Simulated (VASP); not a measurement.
**Gap of Cu2O (Cuprite), level by level**

Aim: compute the gap of Cu2O (Cuprite) from the cheapest level upwards and hold each value against experiment. The levels: LDA, PBEsol, PBE, r2SCAN, TB-mBJ, BLYP, AM05, HSE06, r2SCAN-EpsX and r2SCAN0. The start is a cell from a database of measured crystal structures.

Method: LDA; plane waves and PAW (Cu, O), in the first sound run; inputs show where later runs differ, in VASP 6.6.1.

**Measured values to reproduce.**

For Cu2O, cuprite (literature value for bulk), “Importance of surface oxygen vacancies for ultrafast hot carrier relaxation and transport in Cu2O” (2021, arxiv:2103.03167) quotes earlier work: band gap (direct band gap, experimental column) 2.17 eV.

The database entry behind the starting cell differs from later determinations by our own check (0.1 to 0.3 % short, probably kX units), so it need not match the best structure at ambient conditions.

## (1) Starting point

Symmetry: Pn-3m, No. 224, cubic system. The conventional cell has a = 4.260 Å, b = 4.260 Å, c = 4.260 Å, α = 90.00°, β = 90.00°, γ = 90.00°. Nearest to Cu lie 2 O at 1.84 Å. Nearest to O lie 4 Cu at 1.84 Å. Farther neighbours and most contacts between anions are not listed.

Structure file:

```
Cu O
1.0
     4.26000    0.00000    0.00000
     0.00000    4.26000    0.00000
     0.00000    0.00000    4.26000
Cu O
4 2
Direct
  0.25000 0.25000 0.25000
  0.25000 0.75000 0.75000
  0.75000 0.75000 0.25000
  0.75000 0.25000 0.75000
  0.00000 0.00000 0.00000
  0.50000 0.50000 0.50000
```

## (2) Bands with LDA

Levels along the symmetry lines show where the bands peak and cross; KPOINTS_OPT computes them in the converged potential. LDA, the lowest rung, knows the local density alone.

Input file INCAR:

```
SYSTEM = Cu2O
PREC = Accurate
ENCUT = 520
EDIFF = 1E-06
NELM = 100
ISMEAR = 0
SIGMA = 0.02
LREAL = .FALSE.
ALGO = Normal
GGA = CA
NBANDS = 44
LASPH = .TRUE.
LORBIT = 11
LWAVE = .FALSE.
LCHARG = .FALSE.
KPAR = 2
NCORE = 4
```

Input file POSCAR:

```
Cu2O
1.0
    4.2600000000      0.0000000000      0.0000000000
    0.0000000000      4.2600000000      0.0000000000
    0.0000000000      0.0000000000      4.2600000000
Cu O
4 2
Direct
    0.2500000000      0.2500000000      0.2500000000
    0.2500000000      0.7500000000      0.7500000000
    0.7500000000      0.7500000000      0.2500000000
    0.7500000000      0.2500000000      0.7500000000
    0.0000000000      0.0000000000      0.0000000000
    0.5000000000      0.5000000000      0.5000000000
```

Input file KPOINTS:

```
Automatic mesh
0
Gamma
3 3 3
0 0 0
```

Input file KPOINTS_OPT:

```
Line mode
16
Line-mode
Reciprocal
  0.00000000   0.00000000   0.00000000 GAMMA
  0.00000000   0.50000000   0.00000000 X

  0.00000000   0.50000000   0.00000000 X
  0.50000000   0.50000000   0.00000000 M

  0.50000000   0.50000000   0.00000000 M
  0.00000000   0.00000000   0.00000000 GAMMA

  0.00000000   0.00000000   0.00000000 GAMMA
  0.50000000   0.50000000   0.50000000 R

  0.50000000   0.50000000   0.50000000 R
  0.00000000   0.50000000   0.00000000 X

  0.50000000   0.50000000   0.00000000 M
  0.50000000   0.50000000   0.50000000 R
```

Potentials, in the order of the species: Cu and O (PBE family, release 64).

Launch:

```console
$ mpirun -np 8 vasp_std
```

Numbers of over 12 decimals in the logs are rounded to 6 here.

Output:

```text
[banner, memory and clock lines left out]
running    8 mpi-ranks, on    1 nodes
 distrk:  each k-point on    4 cores,    2 groups
 distr:  one band on    4 cores,    1 groups

 POSCAR found type information on POSCAR CuO
 POSCAR found :  2 types and       6 ions
|                                                                             |
|               ----> ADVICE to this user running VASP <----                  |
|                                                                             |
|     You enforced a specific xc type in the INCAR file but a different       |
|     [... a line on the potential file left out ...]
|     I HOPE YOU KNOW WHAT YOU ARE DOING!                                     |
|                                                                             |

 LDA part: xc-table for (Slater(with rela. corr.)+CA(PZ))
 , standard interpolation
 POSCAR, INCAR and KPOINTS ok, starting setup
 FFT: planning ... GRIDC
 FFT: planning ... GRID_SOFT
 FFT: planning ... GRID
 WAVECAR not read
 entering main loop
       N       E                     dE             d eps       ncg     rms          rms(c)
DAV:   1     0.554006408732E+03    0.55401E+03   -0.23445E+04   352   0.197E+03
DAV:   2     0.609112427650E+02   -0.49310E+03   -0.45630E+03   352   0.405E+02
DAV:   3    -0.333670871164E+02   -0.94278E+02   -0.88148E+02   392   0.190E+02
DAV:   4    -0.390919021624E+02   -0.57248E+01   -0.56323E+01   480   0.549E+01
DAV:   5    -0.391845790770E+02   -0.92677E-01   -0.92610E-01   472   0.704E+00    0.201E+01
DAV:   6    -0.372513729675E+02    0.19332E+01   -0.52306E+01   456   0.129E+02    0.144E+01
DAV:   7    -0.326206907535E+02    0.46307E+01   -0.14001E+01   476   0.835E+01    0.284E+00
DAV:   8    -0.326254249771E+02   -0.47342E-02   -0.11229E+00   504   0.724E+00    0.145E+00
DAV:   9    -0.325946165200E+02    0.30808E-01   -0.62446E-02   460   0.285E+00    0.655E-01
DAV:  10    -0.325879207095E+02    0.66958E-02   -0.26099E-02   472   0.255E+00    0.185E-01
DAV:  11    -0.325875047517E+02    0.41596E-03   -0.21620E-03   488   0.567E-01    0.688E-02
DAV:  12    -0.325874201412E+02    0.84610E-04   -0.25456E-04   460   0.176E-01    0.192E-02
DAV:  13    -0.325874217043E+02   -0.15631E-05   -0.76803E-05   484   0.962E-02    0.725E-03
DAV:  14    -0.325874210773E+02    0.62697E-06   -0.44041E-06   368   0.346E-02
   1 F= -.32587421E+02 E0= -.32587421E+02  d E =-.369516E-24
 Start KPOINTS_OPT (optional k-point list driver)
k-point batch [1-4\96]
       N       E                     dE             ncg
DAV:   1     0.234130097486E+04    0.20059E+04      360
DAV:   2     0.444006116656E+03   -0.18973E+04      352
DAV:   3     0.772549076265E+02   -0.36675E+03      396
DAV:   4     0.534540566805E+02   -0.23801E+02      496
DAV:   5     0.532219425541E+02   -0.23211E+00      432
DAV:   6     0.532176219941E+02   -0.43206E-02      524
DAV:   7     0.532175522700E+02   -0.69724E-04      448
DAV:   8     0.532175492091E+02   -0.30608E-05      412
DAV:   9     0.532175490539E+02   -0.15528E-06      280
[...]
k-point batch [93-96\96]
       N       E                     dE             ncg
DAV:   1     0.228565056653E+04   -0.56800E+04      360
DAV:   2     0.408610739416E+03   -0.18770E+04      352
DAV:   3     0.592066606594E+02   -0.34940E+03      368
DAV:   4     0.416234122559E+02   -0.17583E+02      488
DAV:   5     0.414443684225E+02   -0.17904E+00      432
DAV:   6     0.414409810708E+02   -0.33874E-02      452
DAV:   7     0.414408738324E+02   -0.10724E-03      424
DAV:   8     0.414408680759E+02   -0.57564E-05      380
DAV:   9     0.414408677877E+02   -0.28829E-06      312
```

Elapsed: 38 s, on 8 MPI ranks of Intel Xeon Platinum 8488C (Sapphire Rapids), shared host; peak memory 1 GiB; 3.9 min of CPU time.

Lines that name or quote the potential files are left out of all logs, and their timing lines are given in words.

From OUTCAR (step 2):

```text
ion  position               nearest neighbor table
   1  0.250  0.250  0.250-   5 1.84   6 1.84
   2  0.250  0.750  0.750-   5 1.84   6 1.84
   3  0.750  0.750  0.250-   5 1.84   6 1.84
   4  0.750  0.250  0.750-   5 1.84   6 1.84
   5  0.000  0.000  0.000-   1 1.84   2 1.84   3 1.84   4 1.84
   6  0.500  0.500  0.500-   1 1.84   2 1.84   3 1.84   4 1.84

  LATTYP: Found a simple cubic cell.
 ALAT       =     4.2600000000

 Subroutine GETGRP returns: Found 48 space group operations
 (whereof 24 operations were pure point group operations)

The static configuration has the point symmetry T_d .
 The point group associated with its full space group is O_h .

 Found      4 irreducible k-points:

   k-points           NKPTS =      4   k-points in BZ     NKDIM =      4   number of bands    NBANDS=     44

   dimension x,y,z NGX =    32 NGY =   32 NGZ =   32
   dimension x,y,z NGXF=    64 NGYF=   64 NGZF=   64

   ENCUT  =  520.0 eV  38.22 Ry    6.18 a.u.   7.92  7.92  7.92*2*pi/ulx,y,z

   NELECT =      56.0000    total number of electrons

 k-points in reciprocal lattice and weights: Automatic mesh
   0.00000000  0.00000000  0.00000000       0.037
   0.33333333  0.00000000  0.00000000       0.222
   0.33333333  0.33333333  0.00000000       0.444
   0.33333333  0.33333333  0.33333333       0.296

 average (electrostatic) potential at core
       1 -65.7776       2 -65.7776       3 -65.7776       4 -65.7776       5 -71.9178
       6 -71.9178

 E-fermi :   4.4807

 k-point     1 :       0.0000    0.0000    0.0000
  band No.  band energies     occupation
    ...
     24       2.7669      2.00000
     25       2.7669      2.00000
     26       4.3398      2.00000
     27       4.3398      2.00000
     28       4.3398      2.00000
     29       4.8854      0.00000
     30       5.5552      0.00000
     31       5.5552      0.00000
     32      12.2262      0.00000
     33      12.2262      0.00000
    ...

 k-point     2 :       0.3333    0.0000    0.0000
  band No.  band energies     occupation
    ...
     24       2.6692      2.00000
     25       2.9424      2.00000
     26       2.9424      2.00000
     27       4.0822      2.00000
     28       4.0822      2.00000
     29       5.7869      0.00000
     30       7.0731      0.00000
     31       7.0930      0.00000
     32      10.3321      0.00000
     33      11.8190      0.00000
    ...

 k-point     3 :       0.3333    0.3333    0.0000
  band No.  band energies     occupation
    ...
     24       2.9555      2.00000
     25       2.9908      2.00000
     26       3.0335      2.00000
     27       3.6822      2.00000
     28       3.8834      2.00000
     29       6.2082      0.00000
     30       6.7403      0.00000
     31       7.9179      0.00000
     32       8.7008      0.00000
     33      11.0033      0.00000
    ...

  Total       -3.2766930     -3.2766930     -3.2766930      0.0000000      0.0000000     -0.0000000
  in kB      -67.9074691    -67.9074691    -67.9074691      0.0000000      0.0000000     -0.0000000
  external PRESSURE =     -67.9074691 kB  Pullay stress =       0.0000000 kB

  energy-cutoff  :      520.00
  volume of cell :       77.31
      direct lattice vectors                 reciprocal lattice vectors
     4.260000000  0.000000000  0.000000000     0.234741784  0.000000000  0.000000000
     0.000000000  4.260000000  0.000000000     0.000000000  0.234741784  0.000000000
     0.000000000  0.000000000  4.260000000     0.000000000  0.000000000  0.234741784

 POSITION                                       TOTAL-FORCE (eV/Angst)
 -----------------------------------------------------------------------------------
      1.06500      1.06500      1.06500         0.000000      0.000000     -0.000000
      1.06500      3.19500      3.19500        -0.000000     -0.000000     -0.000000
      3.19500      3.19500      1.06500         0.000000      0.000000      0.000000
      3.19500      1.06500      3.19500        -0.000000     -0.000000      0.000000
      0.00000      0.00000      0.00000         0.000000     -0.000000     -0.000000
      2.13000      2.13000      2.13000        -0.000000     -0.000000     -0.000000
 -----------------------------------------------------------------------------------
    total drift:                               -0.000000      0.000000      0.000000

  FREE ENERGIE OF THE ION-ELECTRON SYSTEM (eV)
  ---------------------------------------------------
  free  energy   TOTEN  =       -32.5874210773 eV

  energy  without entropy=      -32.5874210773  energy(sigma->0) =      -32.58742108

 total charge
# of ion       s       p       d       tot
------------------------------------------
    1        0.436   0.332   9.234  10.001
    2        0.436   0.332   9.234  10.001
    3        0.436   0.332   9.234  10.001
    4        0.436   0.332   9.234  10.001
    5        1.528   3.463   0.000   4.991
    6        1.528   3.463   0.000   4.991
--------------------------------------------------
tot          4.799   8.253  36.935  49.988

[... 1 further part left out ...]
```

The PAW data sets were made with PBE, though LDA sets exist; this is a small mismatch. At this level the cell is under a tension of 6.8 GPa, so at these settings it is away from equilibrium.

Numbers from this step:

| Quantity | Value |
| --- | --- |
| SCF cycles | 14 |
| electrons | 56 |
| bands | 44 |
| irreducible k-points | 4 |
| symmetry operations | 48 |
| free energy (TOTEN) | -32.59 eV |
| Fermi energy | 4.481 eV |
| pressure | -6.791 GPa |
| metallic | no |
| least gap on mesh and path | 0.5454 eV |
| least direct gap on mesh and path | 0.5456 eV |
| valence top at k | 0, 0, 0 |
| conduction bottom at k | 0, 0, 0 |
| least direct gap at k | 0, 0, 0 |

The electronic bands at the labelled points (eV, zero at the valence-band top; v1 is the highest filled band, c1 the lowest empty one):

| point | v4 | v3 | v2 | v1 | c1 | c2 | c3 | c4 |
| --- | --- | --- | --- | --- | --- | --- | --- | --- |
| Γ | -1.57 | 0.00 | 0.00 | 0.00 | 0.55 | 1.22 | 1.22 | 7.89 |
| 0.47 of the way | -1.57 | -1.27 | -0.13 | -0.13 | 1.01 | 2.03 | 2.52 | 7.16 |
| X | -1.18 | -1.18 | -0.41 | -0.41 | 2.27 | 2.27 | 4.21 | 4.21 |
| 0.53 of the way | -1.24 | -1.24 | -0.56 | -0.56 | 2.22 | 2.22 | 3.88 | 3.88 |
| M | -1.20 | -1.20 | -0.67 | -0.67 | 1.91 | 1.91 | 3.85 | 3.85 |
| 0.53 of the way | -1.52 | -1.20 | -0.55 | -0.25 | 1.39 | 2.50 | 3.05 | 5.62 |
| Γ | -1.57 | 0.00 | 0.00 | 0.00 | 0.55 | 1.22 | 1.22 | 7.89 |
| 0.53 of the way | -1.44 | -0.85 | -0.85 | -0.54 | 2.00 | 3.18 | 3.18 | 4.43 |
| R | -1.02 | -0.57 | -0.57 | -0.57 | 2.44 | 2.44 | 2.44 | 4.86 |
| 0.53 of the way | -1.32 | -1.10 | -0.68 | -0.57 | 2.32 | 2.83 | 3.15 | 4.44 |
| X | -1.18 | -1.18 | -0.41 | -0.41 | 2.27 | 2.27 | 4.21 | 4.21 |
| jump to M | -1.20 | -1.20 | -0.67 | -0.67 | 1.91 | 1.91 | 3.85 | 3.85 |
| 0.47 of the way | -0.98 | -0.98 | -0.87 | -0.60 | 1.73 | 3.35 | 3.37 | 3.37 |
| R | -1.02 | -0.57 | -0.57 | -0.57 | 2.44 | 2.44 | 2.44 | 4.86 |

Of the projections kept (Cu, O), the largest for each band there; the rest of the weight can lie on other orbitals:

```csv
point,v4,v3,v2,v1,c1,c2,c3,c4
Γ,Cu 1.00,Cu 0.86,Cu 0.86,Cu 0.86,Cu 0.86,Cu 1.00,Cu 1.00,Cu 0.63
X,Cu 0.83,Cu 0.83,Cu 0.87,Cu 0.87,Cu 0.63,Cu 0.63,Cu 1.00,Cu 1.00
M,Cu 0.84,Cu 0.84,Cu 0.87,Cu 0.87,Cu 0.88,Cu 0.88,Cu 0.51,Cu 0.51
Γ,Cu 1.00,Cu 0.86,Cu 0.86,Cu 0.86,Cu 0.86,Cu 1.00,Cu 1.00,Cu 0.63
R,Cu 0.97,Cu 0.92,Cu 0.92,Cu 0.92,Cu 0.55,Cu 0.55,Cu 0.55,Cu 0.63
X,Cu 0.83,Cu 0.83,Cu 0.87,Cu 0.87,Cu 0.63,Cu 0.63,Cu 1.00,Cu 1.00
```

The gap is 0.55 eV, direct at Γ. The direct gap lies -1.62 eV from the measured 2.17 eV.

(Part 1 of 6 ends here.)

[Lines on the potential files, build, host, timing and source positions are cut from VASP's logs without a mark.]

[Logs are printed without paths, hosts, clocks, repeated set-up lines and the standing remarks that a program may print on its own settings, such as how far it seeks lower states.]

[Hosts, paths, dates, database ids (printed as entryN), source tags and the programs' standing remarks are cut or masked in the printed files.]

[A measured line is paired with the nearest computed mode of its activity, which favours agreement.]

[In band tables of VASP the shares of atoms and orbitals are scaled to a sum of 1 inside the atoms' spheres.]
